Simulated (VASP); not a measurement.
# Gap, carriers and strain in BaS, part 7 of 9

Aim: the gap of BaS, the masses at its band edges and their response to strain. The start is a cell from a database of measured crystal structures.

VASP 6.6.1, plane waves and PAW; the level of theory is named at each step.

So far, least gap on mesh and path (eV): step 3 (bands on a dense mesh, PBE) 2.11; step 5 (bands with spin-orbit coupling, PBE, spin-orbit coupling) 2.06; step 8 (bands on the mesh of the strain series, PBE) 2.11; step 10 (bands of the strained cell, strain hydrostatic -0.5 %, PBE) 2.08.

**14. Bands of the strained cell, strain along x -0.5 %**

Level of this step: PBE; plane waves and PAW (Ba_sv, S) (VASP).

INCAR

```
SYSTEM = BaS
PREC = Accurate
ENCUT = 400
EDIFF = 1E-06
NELM = 100
ISMEAR = 0
SIGMA = 0.02
LREAL = .FALSE.
ALGO = Normal
GGA = PE
NBANDS = 20
LORBIT = 11
LWAVE = .FALSE.
LCHARG = .FALSE.
KPAR = 4
ISIF = 2
```

POSCAR

```
BaS
1.0
    0.0000000000      3.1937500000      3.1937500000
    3.1777812500      0.0000000000      3.1937500000
    3.1777812500      3.1937500000      0.0000000000
Ba S
1 1
Direct
    0.0000000000      0.0000000000      0.0000000000
    0.5000000000      0.5000000000      0.5000000000
```

KPOINTS

```
Automatic mesh
0
Gamma
8 8 8
0 0 0
```

KPOINTS_OPT

```
Line mode
16
Line-mode
Reciprocal
  0.00000000   0.00000000   0.00000000 GAMMA
  0.50000000   0.00000000   0.50000000 X

  0.50000000   0.00000000   0.50000000 X
  0.75251888   0.25251888   0.50000000 Y

  0.75251888   0.25251888   0.50000000 Y
  0.75251888   0.37625944   0.37625944 S

  0.75251888   0.37625944   0.37625944 S
  0.00000000   0.00000000   0.00000000 GAMMA

  0.00000000   0.00000000   0.00000000 GAMMA
  0.00000000  -0.50000000  -0.50000000 Z

  0.00000000  -0.50000000  -0.50000000 Z
  0.24748112  -0.37625944  -0.37625944 S1

  0.24748112  -0.37625944  -0.37625944 S1
  0.50000000   0.00000000   0.00000000 N

  0.50000000   0.00000000   0.00000000 N
  0.50000000  -0.25000000   0.25000000 P

  0.50000000  -0.25000000   0.25000000 P
  0.24748112  -0.50000000  -0.25251888 Y1

  0.24748112  -0.50000000  -0.25251888 Y1
  0.00000000  -0.50000000  -0.50000000 Z

  0.50000000   0.00000000   0.50000000 X
  0.50000000  -0.25000000   0.25000000 P
```

The projector-augmented-wave data sets are Ba_sv and S (PBE family, release 64).

Command:

```sh
> mpirun -np 4 vasp_std
```

Log:

```text
[... set-up lines as in an earlier step ...]
 entering main loop
       N       E                     dE             d eps       ncg     rms          rms(c)
DAV:   1     0.616001026132E+02    0.61600E+02   -0.56037E+03  2368   0.565E+02
DAV:   2    -0.741969255210E+01   -0.69020E+02   -0.63146E+02  3116   0.131E+02
DAV:   3    -0.106147830795E+02   -0.31951E+01   -0.31688E+01  3096   0.258E+01
DAV:   4    -0.106592467450E+02   -0.44464E-01   -0.44444E-01  2940   0.311E+00
[...]
DAV:  11    -0.101804218459E+02   -0.13057E-04   -0.43681E-05  2988   0.331E-02    0.963E-03
DAV:  12    -0.101804242790E+02   -0.24330E-05   -0.40155E-06  2656   0.969E-03    0.587E-03
DAV:  13    -0.101804245300E+02   -0.25101E-06   -0.13312E-06  2596   0.550E-03
   1 F= -.10180425E+02 E0= -.10180425E+02  d E =-.444539E-32
 Start KPOINTS_OPT (optional k-point list driver)
k-point batch [1-59\176]
       N       E                     dE             ncg
DAV:   1    -0.279753586760E+04   -0.25571E+05     2360
DAV:   2    -0.688822844933E+04   -0.40907E+04     3128
DAV:   3    -0.708408114189E+04   -0.19585E+03     3160
DAV:   4    -0.708704506245E+04   -0.29639E+01     2872
DAV:   5    -0.708711684684E+04   -0.71784E-01     3008
DAV:   6    -0.708711902014E+04   -0.21733E-02     2940
DAV:   7    -0.708711909312E+04   -0.72977E-04     2932
DAV:   8    -0.708711909555E+04   -0.24363E-05     1960
DAV:   9    -0.708711909577E+04   -0.21833E-06     1648
[...]
k-point batch [119-176\176]
       N       E                     dE             ncg
DAV:   1    -0.247229937972E+04   -0.29495E+05     2320
DAV:   2    -0.639817612421E+04   -0.39259E+04     3120
DAV:   3    -0.658454550812E+04   -0.18637E+03     3080
DAV:   4    -0.658723448564E+04   -0.26890E+01     2788
DAV:   5    -0.658730594086E+04   -0.71455E-01     2872
DAV:   6    -0.658730809260E+04   -0.21517E-02     2824
DAV:   7    -0.658730816499E+04   -0.72395E-04     2856
DAV:   8    -0.658730816739E+04   -0.24013E-05     1880
DAV:   9    -0.658730816765E+04   -0.25324E-06     1452
```

Wall time 16 s (4 MPI ranks of Intel Xeon 6975P-C (Granite Rapids), shared host); peak memory 0.85 GiB; 61 s of CPU time.

Parts of OUTCAR (step 14):

```text
  Total        0.8010895      0.6165853      0.6165853      0.0000000      0.0000000     -0.0000000
  in kB       19.7986605     15.2387003     15.2387003      0.0000000      0.0000000     -0.0000000
  external PRESSURE =      16.7586871 kB  Pullay stress =       0.0000000 kB

 POSITION                                       TOTAL-FORCE (eV/Angst)
 -----------------------------------------------------------------------------------
      0.00000      0.00000      0.00000         0.000000     -0.000000      0.000000
      3.17778      3.19375      3.19375         0.000000      0.000000     -0.000000
 -----------------------------------------------------------------------------------
    total drift:                               -0.000000      0.000000      0.000000

  FREE ENERGIE OF THE ION-ELECTRON SYSTEM (eV)
  ---------------------------------------------------
  free  energy   TOTEN  =       -10.1804245300 eV

  energy  without entropy=      -10.1804245300  energy(sigma->0) =      -10.18042453

[... 1 part as in an earlier step ...]

[... 2 further parts left out ...]
[key lines of the parts left out:]
E-fermi :   1.6513
```

The electronic bands at the labelled points (eV, zero at the valence-band top; v1 is the highest filled band, c1 the lowest empty one):

```
          point     v3     v2     v1    c1    c2    c3    c4
              Γ  -0.02  -0.02   0.00  3.61  3.85  3.85  3.88
0.53 of the way  -1.31  -0.19  -0.17  2.69  4.83  5.36  5.93
              X  -0.54  -0.15  -0.13  2.09  5.93  6.05  7.49
0.53 of the way  -0.74  -0.55  -0.32  2.84  6.01  6.16  6.92
              Y  -1.13  -0.51  -0.48  4.23  4.31  6.32  6.90
0.53 of the way  -1.04  -0.54  -0.52  3.48  5.31  6.45  7.04
              S  -0.95  -0.62  -0.53  3.25  5.97  6.63  6.77
0.47 of the way  -1.49  -0.95  -0.36  4.13  4.81  5.14  6.07
              Γ  -0.02  -0.02   0.00  3.61  3.85  3.85  3.88
0.47 of the way  -1.30  -0.18  -0.18  2.87  4.60  5.23  5.55
              Z  -0.51  -0.15  -0.15  2.08  5.94  6.05  7.51
0.47 of the way  -0.52  -0.39  -0.28  2.38  6.26  6.31  6.94
             S1  -0.95  -0.62  -0.53  3.25  5.97  6.63  6.77
0.47 of the way  -1.54  -0.93  -0.82  4.44  5.42  6.34  6.99
              N  -1.96  -1.11  -1.11  5.55  5.69  6.31  6.32
0.53 of the way  -1.46  -0.86  -0.77  4.65  4.82  6.71  6.84
              P  -1.15  -0.51  -0.51  4.30  4.30  6.29  6.88
0.53 of the way  -0.97  -0.62  -0.56  3.30  5.93  6.60  6.80
             Y1  -1.13  -0.51  -0.48  4.23  4.31  6.32  6.90
0.47 of the way  -0.72  -0.52  -0.34  2.81  6.05  6.13  6.94
              Z  -0.51  -0.15  -0.15  2.08  5.94  6.05  7.51
      jump to X  -0.54  -0.15  -0.13  2.09  5.93  6.05  7.49
0.53 of the way  -0.73  -0.55  -0.34  2.84  6.08  6.10  6.94
              P  -1.15  -0.51  -0.51  4.30  4.30  6.29  6.88
```

Of the projections kept (Ba, S), the largest for each band there; the rest of the weight can lie on other orbitals:

```
point      v3      v2      v1       c1       c2       c3       c4
    Γ  S 0.97  S 0.97  S 0.96  Ba 0.50  Ba 1.00  Ba 1.00  Ba 1.00
    X  S 0.79  S 0.91  S 0.90  Ba 1.00  Ba 0.99  Ba 0.80  Ba 1.00
    Y  S 0.85  S 0.80  S 0.80  Ba 0.80  Ba 0.80  Ba 0.87  Ba 1.00
    S  S 0.82  S 0.84  S 0.79  Ba 0.86  Ba 0.77  Ba 0.86  Ba 1.00
    Γ  S 0.97  S 0.97  S 0.96  Ba 0.50  Ba 1.00  Ba 1.00  Ba 1.00
    Z  S 0.79  S 0.90  S 0.90  Ba 1.00  Ba 1.00  Ba 0.78  Ba 1.00
```

The electronic bands as a text plot (rows in eV, shown from -2.0 to 8.1 only; labels by their first letter):

```
    7.9 |   +  +  +    +              +  +       +    +    +
    7.5 |      +++++++     +      +  ++++ +        ++ + +++++++++
    7.0 |     +  + ++++   +              + ++   ++++++ ++++ +  ++
    6.6 |  +      +   ++   +        +   +++  + ++++  +++   +  +
    6.2 |    +  ++++++  +++ +    +    ++++ +++++   ++   +++++++++
    5.8 |     +++     ++ + ++      +++++  +   +       +      + +
    5.4 | + +++    +    + +  +  +  ++      +++++     + +  +
    4.9 |+++ +       +   +++++++++++        +   ++  +           +
    4.5 |   +              ++    ++              ++     ++
    4.1 |+++        +   + +++++ ++         +       +     +
    3.7 |++          + +    +++++         +         ++  +       +
    3.3 |  +       +  +          +       +            ++  +
    2.9 |   +     +               ++                       +   +
    2.4 |    ++                     +   +                     +
    2.0 |      +++                   +++                    ++
    1.6 |
    1.2 |
    0.8 |
    0.3 |
   -0.1 |*********          ************                    ***
   -0.5 | *    ***************        *****       ***************
   -0.9 |  *  *    * ********    *   *   *********   ******    **
   -1.3 |   **      *  **  *      ***      *     ****
   -1.7 |                **                 *****
         Γ      X   Y  S       Γ       Z S    N    P     Y  Z|X P
```

On this path the gap is indirect, 2.08 eV, with the valence top at Γ and the conduction bottom at Z. The least direct gap is 2.22 eV.

**15. Strained cell, atoms relaxed, strain along x 0.5 %**

INCAR, as its differences from that of step 14:

```diff
@@ -10,3 +10,3 @@
 GGA = PE
-NBANDS = 20
+NBANDS = 14
 LORBIT = 11
@@ -15,2 +15,5 @@
 KPAR = 4
+IBRION = 2
+NSW = 30
 ISIF = 2
+EDIFFG = -0.003
```

POSCAR

```
BaS
1.0
    0.0000000000      3.1937500000      3.1937500000
    3.2097187500      0.0000000000      3.1937500000
    3.2097187500      3.1937500000      0.0000000000
Ba S
1 1
Direct
    0.0000000000      0.0000000000      0.0000000000
    0.5000000000      0.5000000000      0.5000000000
```

KPOINTS is that of step 14.

Command:

```sh
> mpirun -np 4 vasp_std
```

Log:

```text
[... set-up lines as in an earlier step ...]
 entering main loop
       N       E                     dE             d eps       ncg     rms          rms(c)
DAV:   1     0.721621470258E+02    0.72162E+02   -0.58644E+03  1652   0.801E+02
DAV:   2    -0.648698179171E+01   -0.78649E+02   -0.71431E+02  2216   0.163E+02
DAV:   3    -0.105894496201E+02   -0.41025E+01   -0.40721E+01  2180   0.391E+01
DAV:   4    -0.106676114669E+02   -0.78162E-01   -0.78144E-01  2144   0.572E+00
[...]
DAV:  11    -0.101863535043E+02   -0.10742E-03   -0.13942E-04  2048   0.702E-02    0.165E-02
DAV:  12    -0.101863576176E+02   -0.41133E-05   -0.79995E-06  1940   0.185E-02    0.556E-03
DAV:  13    -0.101863574296E+02    0.18801E-06   -0.48713E-07  1564   0.446E-03
   1 F= -.10186357E+02 E0= -.10186357E+02  d E =-.101864E+02
[...]
reached required accuracy - stopping structural energy minimisation
```

The job ended after 5.2 s (4 MPI ranks; peak memory 0.72 GiB).

From OUTCAR (step 15):

```text
  Total        0.3732879      0.5463171      0.5463171      0.0000000      0.0000000     -0.0000000
  in kB        9.1338887     13.3676970     13.3676970      0.0000000      0.0000000     -0.0000000
  external PRESSURE =      11.9564276 kB  Pullay stress =       0.0000000 kB

 POSITION                                       TOTAL-FORCE (eV/Angst)
 -----------------------------------------------------------------------------------
      0.00000      0.00000      0.00000         0.000000      0.000000      0.000000
      3.20972      3.19375      3.19375         0.000000      0.000000      0.000000
 -----------------------------------------------------------------------------------
    total drift:                               -0.000000      0.000000      0.000000

  FREE ENERGIE OF THE ION-ELECTRON SYSTEM (eV)
  ---------------------------------------------------
  free  energy   TOTEN  =       -10.1863574296 eV

  energy  without entropy=      -10.1863574296  energy(sigma->0) =      -10.18635743

[... 2 parts as in an earlier step ...]

[... 2 further parts left out ...]
[key lines of the parts left out:]
E-fermi :   1.5346
```

The forces vanish from the start, and no atom moves.

**16. Bands of the strained cell, strain along x 0.5 %**

INCAR, as its differences from that of step 15:

```diff
@@ -10,3 +10,3 @@
 GGA = PE
-NBANDS = 14
+NBANDS = 20
 LORBIT = 11
@@ -15,5 +15,2 @@
 KPAR = 4
-IBRION = 2
-NSW = 30
 ISIF = 2
-EDIFFG = -0.003
```

POSCAR is that of step 15.

KPOINTS is that of step 15.

KPOINTS_OPT

```
Line mode
16
Line-mode
Reciprocal
  0.00000000   0.00000000   0.00000000 GAMMA
  0.50000000   0.00000000   0.50000000 X

  0.50000000   0.00000000   0.50000000 X
  0.25248137  -0.24751863   0.50000000 Y

  0.25248137  -0.24751863   0.50000000 Y
  0.00000000  -0.37375931   0.37375931 S

  0.00000000  -0.37375931   0.37375931 S
  0.00000000   0.00000000   0.00000000 GAMMA

  0.00000000   0.00000000   0.00000000 GAMMA
  0.00000000   0.50000000   0.50000000 Z

  0.00000000   0.50000000   0.50000000 Z
  0.00000000   0.37375931   0.62624069 S1

  0.00000000   0.37375931   0.62624069 S1
  0.00000000   0.00000000   0.50000000 N

  0.00000000   0.00000000   0.50000000 N
  0.50000000   0.25000000   0.75000000 P

  0.50000000   0.25000000   0.75000000 P
  0.25248137   0.50000000   0.75248137 Y1

  0.25248137   0.50000000   0.75248137 Y1
  0.00000000   0.50000000   0.50000000 Z

  0.50000000   0.00000000   0.50000000 X
  0.50000000   0.25000000   0.75000000 P
```

Command:

```sh
> mpirun -np 4 vasp_std
```

Log:

```text
[... set-up lines as in an earlier step ...]
 entering main loop
       N       E                     dE             d eps       ncg     rms          rms(c)
DAV:   1     0.659408839438E+02    0.65941E+02   -0.55612E+03  2360   0.559E+02
DAV:   2    -0.713724932271E+01   -0.73078E+02   -0.66732E+02  3140   0.133E+02
DAV:   3    -0.106138259776E+02   -0.34766E+01   -0.34480E+01  3088   0.270E+01
DAV:   4    -0.106681286440E+02   -0.54303E-01   -0.54274E-01  2972   0.349E+00
[...]
DAV:  11    -0.101863544109E+02   -0.19750E-04   -0.48019E-05  2980   0.334E-02    0.971E-03
DAV:  12    -0.101863570270E+02   -0.26161E-05   -0.39264E-06  2652   0.963E-03    0.581E-03
DAV:  13    -0.101863573344E+02   -0.30741E-06   -0.13303E-06  2652   0.548E-03
   1 F= -.10186357E+02 E0= -.10186357E+02  d E =-.333498E-22
 Start KPOINTS_OPT (optional k-point list driver)
k-point batch [1-59\176]
       N       E                     dE             ncg
DAV:   1    -0.276820949217E+04   -0.24737E+05     2360
DAV:   2    -0.694204974563E+04   -0.41738E+04     3068
DAV:   3    -0.714580440282E+04   -0.20375E+03     3088
DAV:   4    -0.714928154247E+04   -0.34771E+01     2948
DAV:   5    -0.714937543993E+04   -0.93897E-01     2976
DAV:   6    -0.714937833670E+04   -0.28968E-02     2988
DAV:   7    -0.714937843608E+04   -0.99378E-04     2852
DAV:   8    -0.714937843964E+04   -0.35668E-05     2080
DAV:   9    -0.714937843987E+04   -0.22280E-06     1652
[...]
k-point batch [119-176\176]
       N       E                     dE             ncg
DAV:   1    -0.254682831779E+04   -0.29340E+05     2320
DAV:   2    -0.651194920382E+04   -0.39651E+04     3056
DAV:   3    -0.669640806826E+04   -0.18446E+03     3096
DAV:   4    -0.669909697903E+04   -0.26889E+01     2788
DAV:   5    -0.669916788649E+04   -0.70907E-01     2920
DAV:   6    -0.669917011880E+04   -0.22323E-02     2800
DAV:   7    -0.669917019722E+04   -0.78426E-04     2840
DAV:   8    -0.669917020003E+04   -0.28042E-05     1904
DAV:   9    -0.669917020027E+04   -0.24447E-06     1528
```

The job ended after 16 s (4 MPI ranks; peak memory 0.87 GiB).

Parts of OUTCAR (step 16):

```text
  Total        0.3744169      0.5474488      0.5474488      0.0000000      0.0000000      0.0000000
  in kB        9.1615130     13.3953880     13.3953880      0.0000000      0.0000000      0.0000000
  external PRESSURE =      11.9840963 kB  Pullay stress =       0.0000000 kB

 POSITION                                       TOTAL-FORCE (eV/Angst)
 -----------------------------------------------------------------------------------
      0.00000      0.00000      0.00000        -0.000000      0.000000      0.000000
      3.20972      3.19375      3.19375         0.000000      0.000000      0.000000
 -----------------------------------------------------------------------------------
    total drift:                               -0.000000      0.000000      0.000000

  FREE ENERGIE OF THE ION-ELECTRON SYSTEM (eV)
  ---------------------------------------------------
  free  energy   TOTEN  =       -10.1863573344 eV

  energy  without entropy=      -10.1863573344  energy(sigma->0) =      -10.18635733

[... 2 parts as in an earlier step ...]

[... 1 further part left out ...]
[key lines of the parts left out:]
E-fermi :   1.5628
```

Electronic bands along the path, in eV, zero at the valence-band top; v1 is the highest filled band, c1 the lowest empty one:

```
          point     v3     v2     v1    c1    c2    c3    c4
              Γ  -0.02   0.00   0.00  3.57  3.84  3.87  3.87
0.53 of the way  -1.29  -0.19  -0.17  2.72  4.77  5.34  5.92
              X  -0.53  -0.16  -0.14  2.11  5.91  6.00  7.44
0.47 of the way  -0.61  -0.53  -0.31  2.67  6.04  6.30  6.80
              Y  -1.12  -0.51  -0.50  4.25  4.32  6.25  6.85
0.47 of the way  -1.06  -0.55  -0.52  3.63  5.14  6.36  6.96
              S  -0.96  -0.62  -0.57  3.32  5.94  6.55  6.73
0.53 of the way  -1.33  -0.84  -0.32  4.01  4.61  4.83  5.65
              Γ  -0.02   0.00   0.00  3.57  3.84  3.87  3.87
0.53 of the way  -1.28  -0.17  -0.17  2.71  4.80  5.34  5.91
              Z  -0.55  -0.14  -0.14  2.11  5.91  5.99  7.46
0.53 of the way  -0.56  -0.45  -0.31  2.50  6.32  6.34  6.78
             S1  -0.96  -0.62  -0.57  3.32  5.94  6.55  6.73
0.53 of the way  -1.61  -0.95  -0.87  4.67  5.39  6.29  6.91
              N  -1.93  -1.08  -1.08  5.52  5.67  6.28  6.29
0.53 of the way  -1.43  -0.83  -0.75  4.61  4.77  6.71  6.84
              P  -1.11  -0.49  -0.49  4.25  4.25  6.29  6.87
0.53 of the way  -0.95  -0.61  -0.54  3.28  5.93  6.56  6.74
             Y1  -1.12  -0.51  -0.50  4.25  4.32  6.25  6.85
0.53 of the way  -0.62  -0.56  -0.29  2.70  6.06  6.26  6.79
              Z  -0.55  -0.14  -0.14  2.11  5.91  5.99  7.46
      jump to X  -0.53  -0.16  -0.14  2.11  5.91  6.00  7.44
0.47 of the way  -0.62  -0.53  -0.29  2.67  6.09  6.24  6.77
              P  -1.11  -0.49  -0.49  4.25  4.25  6.29  6.87
```

Of the projections kept (Ba, S), the largest for each band there; the rest of the weight can lie on other orbitals:

```
point      v3      v2      v1       c1       c2       c3       c4
    Γ  S 0.97  S 0.97  S 0.97  Ba 0.51  Ba 1.00  Ba 1.00  Ba 1.00
    X  S 0.79  S 0.91  S 0.90  Ba 1.00  Ba 0.98  Ba 0.81  Ba 1.00
    Y  S 0.84  S 0.81  S 0.81  Ba 0.80  Ba 0.80  Ba 0.87  Ba 1.00
    S  S 0.82  S 0.84  S 0.80  Ba 0.86  Ba 0.77  Ba 0.86  Ba 1.00
    Γ  S 0.97  S 0.97  S 0.97  Ba 0.51  Ba 1.00  Ba 1.00  Ba 1.00
    Z  S 0.80  S 0.91  S 0.91  Ba 1.00  Ba 1.00  Ba 0.79  Ba 1.00
```

The electronic bands as a text plot (rows in eV, shown from -1.9 to 8.1 only; labels by their first letter):

```
    7.9 |   +  +       +                 +       +    +        +
    7.5 |      +++++++     +          +++ +        ++   +++++++++
    7.1 |     +  + + +++  +       +  +  ++  +   + +++++++ + +  ++
    6.6 |  +      + + ++   +        +   ++++ + ++++   ++ + +  +
    6.2 |    +   +++++  + + +          +++ +++++   +++  +++++ +++
    5.8 |     ++++    ++ + ++    + + +++  +   +       +     ++ +
    5.4 | + +++    +    +++  +     ++      +++++     + +  +
    5.0 |+++ +       +   +++++++++++        +   ++      +
    4.6 |   +            + ++    ++              ++ +    +      +
    4.1 | ++        +   + +++++ ++         +       +     +
    3.7 |++          +      +++++         +         +   +       +
    3.3 |  +       +  ++         +                   +++  +
    2.9 |   +     +               ++     +                     +
    2.5 |    ++                     +   +                  +  +
    2.0 |      +++                   +++                    ++
    1.6 |
    1.2 |
    0.8 |
    0.4 |
    0.0 |*********          ************                    ***
   -0.5 | *    ***************  *     *****       ***************
   -0.9 |  *  *    * ********    *   *   *********  ***** *    **
   -1.3 |   **      *   *  *      ***     **     ***     *
   -1.7 |                **                 *****
         Γ      X   Y  S       Γ       Z S    N    P     Y  Z|X P
```

On this path the gap is indirect, 2.11 eV, with the valence top at Γ and the conduction bottom at X. The least direct gap is 2.25 eV.

**17. Deformation of the gap**

This step: gap under strain, PBE; plane waves and PAW (VASP 6.6.1).

The slopes are differences of the gaps above.

Derived from the runs above.

Linear strain along the axis, or along all three; slopes differ where strain splits an edge or moves it to another point. Gap under strain:

```
     strain  gap at -0.5 % (eV)  gap unstrained (eV)  gap at +0.5 % (eV)  slope under compression (eV per unit strain)  slope under tension (eV per unit strain)
hydrostatic               2.081                2.107               2.131                                          5.24                                      4.94
    along x               2.084                2.107               2.109                                          4.48                                      0.38
```

(Continued in part 8 of 9.)

[Lines on the potential files, build, host, timing and source positions are cut from VASP's logs without a mark.]

[Logs are printed without paths, hosts, clocks, repeated set-up lines and the standing remarks that a program may print on its own settings, such as how far it seeks lower states.]

[Hosts, paths, dates, database ids (printed as entryN), source tags and the programs' standing remarks are cut or masked in the printed files.]

[In band tables of VASP the shares of atoms and orbitals are scaled to a sum of 1 inside the atoms' spheres.]
